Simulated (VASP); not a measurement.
# Na3BrO (Pm-3m) in VASP: single point with PBEsol

Aim: the single point of Na3BrO with PBEsol.

Program: VASP 6.6.1. These are calculated values, not measurements. Logs are shortened: lines on timing, memory, paths and dates and some standing lists are left out, and cuts for length are marked.

## Step 1: The crystal as given

It takes space group Pm-3m (No. 221, cubic). Conventional cell: a = 4.533 Å, b = 4.533 Å, c = 4.533 Å, α = 90.00°, β = 90.00°, γ = 90.00°. Around Na (site symmetry 4/mmm) lie 2 O at 2.27 Å. Br (site symmetry m-3m) has 12 Na at 3.21 Å as nearest neighbours. Around O (site symmetry m-3m) lie 6 Na at 2.27 Å.

The cell comes from a database or a generator and needn't be the stable form of this composition.

## Step 2: Single point, PBEsol

The input, INCAR:

```
SYSTEM = Na3BrO
PREC = Accurate
ENCUT = 520
EDIFF = 1E-6
ISMEAR = 0
SIGMA = 0.01
LREAL = .False.
LASPH = .True.
NELM = 80
ALGO = Normal
ISIF = 2
LWAVE = .False.
LCHARG = .False.
GGA = PS
NBANDS = 25
```

The input, KPOINTS:

```
Automatic mesh
0
Gamma
  4 4 4
  0 0 0
```

The input, POSCAR:

```
Na3BrO
1.0
    4.5331300000      0.0000000000      0.0000000000
    0.0000000000      4.5331300000      0.0000000000
    0.0000000000      0.0000000000      4.5331300000
Na Br O
3 1 1
Direct
    0.0000000000      0.5000000000      0.5000000000
    0.5000000000      0.0000000000      0.5000000000
    0.5000000000      0.5000000000      0.0000000000
    0.0000000000      0.0000000000      0.0000000000
    0.5000000000      0.5000000000      0.5000000000
```

Potentials or basis: VASP PAW PBE potentials, release 64 (Na_pv, Br, O).

Launch:

```
> cat potpaw_PBE.64/Na_pv/POTCAR potpaw_PBE.64/Br/POTCAR potpaw_PBE.64/O/POTCAR > POTCAR
> mpirun -np 1 vasp_std > vasp.out
```

OUTCAR:

```text
SYSTEM = Na3BrO
   PREC = Accurate
   ENCUT = 520
   EDIFF = 1E-6
   ISMEAR = 0
   LREAL = .False.
   LASPH = .True.
   NELM = 80
   ISIF = 2
   GGA = PS

 ion  position               nearest neighbor table
   1  0.000  0.500  0.500-   5 2.27   5 2.27
   2  0.500  0.000  0.500-   5 2.27   5 2.27
   3  0.500  0.500  0.000-   5 2.27   5 2.27
   4  0.000  0.000  0.000-
   5  0.500  0.500  0.500-   1 2.27   2 2.27   3 2.27   3 2.27   2 2.27   1 2.27

  LATTYP: Found a simple cubic cell.
 ALAT       =     4.5331300000

  Lattice vectors:

 A1 = (   4.5331300000,   0.0000000000,   0.0000000000)
 A2 = (   0.0000000000,   4.5331300000,   0.0000000000)
 A3 = (   0.0000000000,   0.0000000000,   4.5331300000)

Analysis of symmetry for initial positions (statically):
=====================================================================
 Subroutine PRICEL returns:
 Original cell was already a primitive cell.

 Routine SETGRP: Setting up the symmetry group for a
 simple cubic supercell.

 Subroutine GETGRP returns: Found 48 space group operations
 (whereof 48 operations were pure point group operations)
 out of a pool of 48 trial point group operations.

The static configuration has the point symmetry O_h .

Analysis of symmetry for dynamics (positions and initial velocities):
=====================================================================
 Subroutine PRICEL returns:
 Original cell was already a primitive cell.

 Routine SETGRP: Setting up the symmetry group for a
 simple cubic supercell.

 Subroutine GETGRP returns: Found 48 space group operations
 (whereof 48 operations were pure point group operations)
 out of a pool of 48 trial point group operations.

The dynamic configuration has the point symmetry O_h .

 Subroutine INISYM returns: Found 48 space group operations
 (whereof 48 operations are pure point group operations),
 and found     1 'primitive' translations

----------------------------------------------------------------------------------------

                                     Primitive cell

  volume of cell :      93.1525

  direct lattice vectors                    reciprocal lattice vectors
     4.533130000  0.000000000  0.000000000     0.220598130  0.000000000  0.000000000
     0.000000000  4.533130000  0.000000000     0.000000000  0.220598130  0.000000000
     0.000000000  0.000000000  4.533130000     0.000000000  0.000000000  0.220598130

  length of vectors
     4.533130000  4.533130000  4.533130000     0.220598130  0.220598130  0.220598130

  position of ions in fractional coordinates (direct lattice)
     0.000000000  0.500000000  0.500000000
     0.500000000  0.000000000  0.500000000
     0.500000000  0.500000000  0.000000000
     0.000000000  0.000000000  0.000000000
     0.500000000  0.500000000  0.500000000

  ion indices of the primitive-cell ions
   primitive index   ion index
                 1           1
                 2           2
                 3           3
                 4           4
                 5           5

----------------------------------------------------------------------------------------

 KPOINTS: Automatic mesh

Automatic generation of k-mesh.
 Grid dimensions read from file:
 generate k-points for:    4    4    4

 Generating k-lattice:

  Cartesian coordinates                     Fractional coordinates (reciprocal lattice)
     0.055149532  0.000000000  0.000000000     0.250000000  0.000000000  0.000000000
     0.000000000  0.055149532  0.000000000     0.000000000  0.250000000  0.000000000
     0.000000000  0.000000000  0.055149532     0.000000000  0.000000000  0.250000000

  Length of vectors
     0.055149532  0.055149532  0.055149532

  Shift w.r.t. Gamma in fractional coordinates (k-lattice)
     0.000000000  0.000000000  0.000000000

 Subroutine IBZKPT returns following result:
 ===========================================

 Found     10 irreducible k-points:

 Following reciprocal coordinates:
            Coordinates               Weight
  0.000000  0.000000  0.000000      1.000000
  0.250000  0.000000  0.000000      6.000000
  0.500000  0.000000  0.000000      3.000000
  0.250000  0.250000  0.000000     12.000000
  0.500000  0.250000  0.000000     12.000000
  0.500000  0.500000  0.000000      3.000000
  0.250000  0.250000  0.250000      8.000000
  0.500000  0.250000  0.250000     12.000000
  0.500000  0.500000  0.250000      6.000000
  0.500000  0.500000  0.500000      1.000000
   k-points           NKPTS =     10   k-points in BZ     NKDIM =     10   number of bands    NBANDS=     25
   number of dos      NEDOS =    301   number of ions     NIONS =      5
   total plane-waves  NPLWV =  46656
   dimension x,y,z NGX =    36 NGY =   36 NGZ =   36
   dimension x,y,z NGXF=    72 NGYF=   72 NGZF=   72
   ions per type =               3   1   1
   NGX,Y,Z   is equivalent  to a cutoff of  13.20, 13.20, 13.20 a.u.
   NGXF,Y,Z  is equivalent  to a cutoff of  26.40, 26.40, 26.40 a.u.
 SYSTEM =  Na3BrO
   PREC   = accura    normal or accurate (medium, high low for compatibility)
   ISTART =      0    job   : 0-new  1-cont  2-samecut
   ICHARG =      2    charge: 1-file 2-atom 10-const
   ISPIN  =      1    spin polarized calculation?
   LNONCOLLINEAR =      F non collinear calculations
   LSORBIT =      F    spin-orbit coupling
   LASPH  =      T    aspherical Exc in radial PAW
   ENCUT  =  520.0 eV  38.22 Ry    6.18 a.u.   8.43  8.43  8.43*2*pi/ulx,y,z
   NELM   =     80;   NELMIN=  2; NELMDL= -5     # of ELM steps
   EDIFF  = 0.1E-05   stopping-criterion for ELM
   LREAL  =      F    real-space projection
   EDIFFG = 0.1E-04   stopping-criterion for IOM
   NSW    =      0    number of steps for IOM
   IBRION =     -1    ionic relax: 0-MD 1-quasi-New 2-CG
   NFREE  =      0    steps in history (QN), initial steepest desc. (CG)
   ISIF   =      2    stress and relaxation
   ISYM   =      2    0-nonsym 1-usesym 2-fastsym
   POTIM  = 0.5000    time-step for ionic-motion
   TEBEG  =    0.0;   TEEND  =   0.0 temperature during run
   PSTRESS=    0.0 pullay stress
   NELECT =      34.0000    total number of electrons
   NUPDOWN=      -1.0000    fix difference up-down
   EMIN   =  10.00;   EMAX   =-10.00  energy-range for DOS
   EFERMI =   0.00;   METHOD = LEGACY
   ISMEAR =     0;   SIGMA  =   0.01  broadening in eV -4-tet -1-fermi 0-gaus
   EFERMI_NEDOS =   21; number of points for ismear=-14 and -15
   IALGO  =     38    algorithm
   IMIX   =      4    mixing-type and parameters
     AMIX     =   0.40;   BMIX     =  1.00
     AMIX_MAG =   1.60;   BMIX_MAG =  1.00
  volume/ion in A,a.u.               =      18.63       125.72
  Fermi-wavevector in a.u.,A,eV,Ry     =   1.169956  2.210897 18.623623  1.368798
  Thomas-Fermi vector in A             =   2.306422
   LORBIT       =      0    0 simple, 1 ext, 2 COOP (PROOUT), +10 PAW based schemes
   GGA     = PS    functional components
   LHFCALC =     F    Hartree Fock is set to
   AEXX    =    0.0000 exact exchange contribution
   IVDW    =     0    specifies the selected vdW correction
   LEPSILON=     F    determine dielectric tensor
   LRPA    =     F    only Hartree local field effects (RPA)
 non-spin polarized calculation
 Gauss-broadening in eV      SIGMA  =   0.01
  energy-cutoff  :      520.00
  volume of cell :       93.15
 maximum number of plane-waves:      2522
 NGX is ok and might be reduce to    36
   NGX = 17   NGY = 17   NGZ = 17

 number of electron      33.9999941 magnetization

 Free energy of the ion-electron system (eV)
  ---------------------------------------------------
  ext. energy  EPLUGINS =         0.00000000
  ---------------------------------------------------
  free energy    TOTEN  =       -18.17818792 eV

  energy without entropy =      -18.17818792  energy(sigma->0) =      -18.17818792

 E-fermi :   1.0672     XC(G=0):  -8.6742

 val. band max:        0.9667758384   @ k =   0.0000   0.0000   0.0000
 cond. band min:       2.9018737849   @ k =   0.0000   0.0000   0.0000
 fundamental gap:      1.9350979465
 Fermi energy:         1.0671549606

 k-point     1 :       0.0000    0.0000    0.0000
  band No.  band energies     occupation
      1     -21.1290      2.00000
      2     -21.1290      2.00000
      3     -21.1290      2.00000
      4     -21.0930      2.00000
      5     -21.0930      2.00000
      6     -21.0930      2.00000
[... 17 lines left out ...]
     24      11.0484      0.00000
     25      11.0484      0.00000

 k-point     2 :       0.2500    0.0000    0.0000
  band No.  band energies     occupation
      1     -21.1258      2.00000
      2     -21.1221      2.00000
      3     -21.1221      2.00000
      4     -21.0962      2.00000
      5     -21.0962      2.00000
      6     -21.0942      2.00000
[... 17 lines left out ...]
     24      10.3571      0.00000
     25      11.0183      0.00000

 k-point     3 :       0.5000    0.0000    0.0000
  band No.  band energies     occupation
      1     -21.1217      2.00000
      2     -21.1110      2.00000
      3     -21.1110      2.00000
      4     -21.1036      2.00000
      5     -21.1036      2.00000
      6     -21.0954      2.00000
[... 17 lines left out ...]
     24      10.8110      0.00000
     25      10.8110      0.00000

 k-point     4 :       0.2500    0.2500    0.0000
  band No.  band energies     occupation
      1     -21.1387      2.00000
      2     -21.1164      2.00000
      3     -21.1123      2.00000
      4     -21.1054      2.00000
      5     -21.0980      2.00000
      6     -21.0787      2.00000
[... 17 lines left out ...]
     24      10.2301      0.00000
     25      11.2319      0.00000

 k-point     5 :       0.5000    0.2500    0.0000
  band No.  band energies     occupation
      1     -21.1445      2.00000
      2     -21.1096      2.00000
      3     -21.1072      2.00000
      4     -21.1071      2.00000
      5     -21.1034      2.00000
      6     -21.0699      2.00000
[... 17 lines left out ...]
     24      10.7199      0.00000
     25      11.5347      0.00000

 k-point     6 :       0.5000    0.5000    0.0000
  band No.  band energies     occupation
      1     -21.1588      2.00000
      2     -21.1070      2.00000
      3     -21.1070      2.00000
      4     -21.1031      2.00000
      5     -21.1031      2.00000
      6     -21.0568      2.00000
[... 17 lines left out ...]
     24      11.7588      0.00000
     25      12.0279      0.00000

 k-point     7 :       0.2500    0.2500    0.2500
  band No.  band energies     occupation
      1     -21.1428      2.00000
      2     -21.1288      2.00000
      3     -21.1288      2.00000
      4     -21.0848      2.00000
      5     -21.0848      2.00000
      6     -21.0748      2.00000
[... 17 lines left out ...]
     24      11.8558      0.00000
     25      11.8558      0.00000

 k-point     8 :       0.5000    0.2500    0.2500
  band No.  band energies     occupation
      1     -21.1461      2.00000
      2     -21.1380      2.00000
      3     -21.1323      2.00000
      4     -21.0820      2.00000
      5     -21.0733      2.00000
      6     -21.0678      2.00000
[... 17 lines left out ...]
     24      11.9519      0.00000
     25      12.0349      0.00000

 k-point     9 :       0.5000    0.5000    0.2500
  band No.  band energies     occupation
      1     -21.1573      2.00000
      2     -21.1407      2.00000
      3     -21.1407      2.00000
      4     -21.0706      2.00000
      5     -21.0706      2.00000
      6     -21.0567      2.00000
[... 17 lines left out ...]
     24      11.2917      0.00000
     25      11.8709      0.00000

 k-point    10 :       0.5000    0.5000    0.5000
  band No.  band energies     occupation
      1     -21.1558      2.00000
      2     -21.1558      2.00000
      3     -21.1558      2.00000
      4     -21.0803      2.00000
      5     -21.0567      2.00000
      6     -21.0567      2.00000
[... 17 lines left out ...]
     24      10.0136      0.00000
     25      11.0944      0.00000

------------------------ aborting loop because EDIFF is reached ----------------------------------------

  FORCE on cell =-STRESS in cart. coord.  units (eV):
  Direction    XX          YY          ZZ          XY          YZ          ZX
  --------------------------------------------------------------------------------------
  -------------------------------------------------------------------------------------
  Total        0.2075071      0.2075071      0.2075071     -0.0000000      0.0000000     -0.0000000
  in kB        3.5690203      3.5690203      3.5690203     -0.0000000      0.0000000     -0.0000000
  external PRESSURE =       3.5690203 kB  Pullay stress =       0.0000000 kB

 VOLUME and BASIS-vectors are now :
 -----------------------------------------------------------------------------
  energy-cutoff  :      520.00
  volume of cell :       93.15
      direct lattice vectors                 reciprocal lattice vectors
     4.533130000  0.000000000  0.000000000     0.220598130  0.000000000  0.000000000
     0.000000000  4.533130000  0.000000000     0.000000000  0.220598130  0.000000000
     0.000000000  0.000000000  4.533130000     0.000000000  0.000000000  0.220598130

 POSITION                                       TOTAL-FORCE (eV/Angst)
 -----------------------------------------------------------------------------------
      0.00000      2.26656      2.26656         0.000000      0.000000      0.000000
      2.26656      0.00000      2.26656         0.000000      0.000000      0.000000
      2.26656      2.26656      0.00000         0.000000      0.000000      0.000000
      0.00000      0.00000      0.00000         0.000000      0.000000      0.000000
      2.26656      2.26656      2.26656         0.000000      0.000000      0.000000
 -----------------------------------------------------------------------------------
    total drift:                                0.000000      0.000000      0.000000

  FREE ENERGIE OF THE ION-ELECTRON SYSTEM (eV)
  ---------------------------------------------------
  free  energy   TOTEN  =       -18.1781879161 eV

  energy  without entropy=      -18.1781879161  energy(sigma->0) =      -18.17818792
```

It took 14 s on 1 thread of Intel Xeon 6975P-C (Granite Rapids), shared host; peak memory 0.2 GiB.

What came out:

- Free energy: -18.1782 eV
- Pressure: 0.4 GPa
- Band gap on the k mesh: 1.94 eV, direct

Caveat: the PAW data sets were made with another functional, which shifts forces and pressure a little.
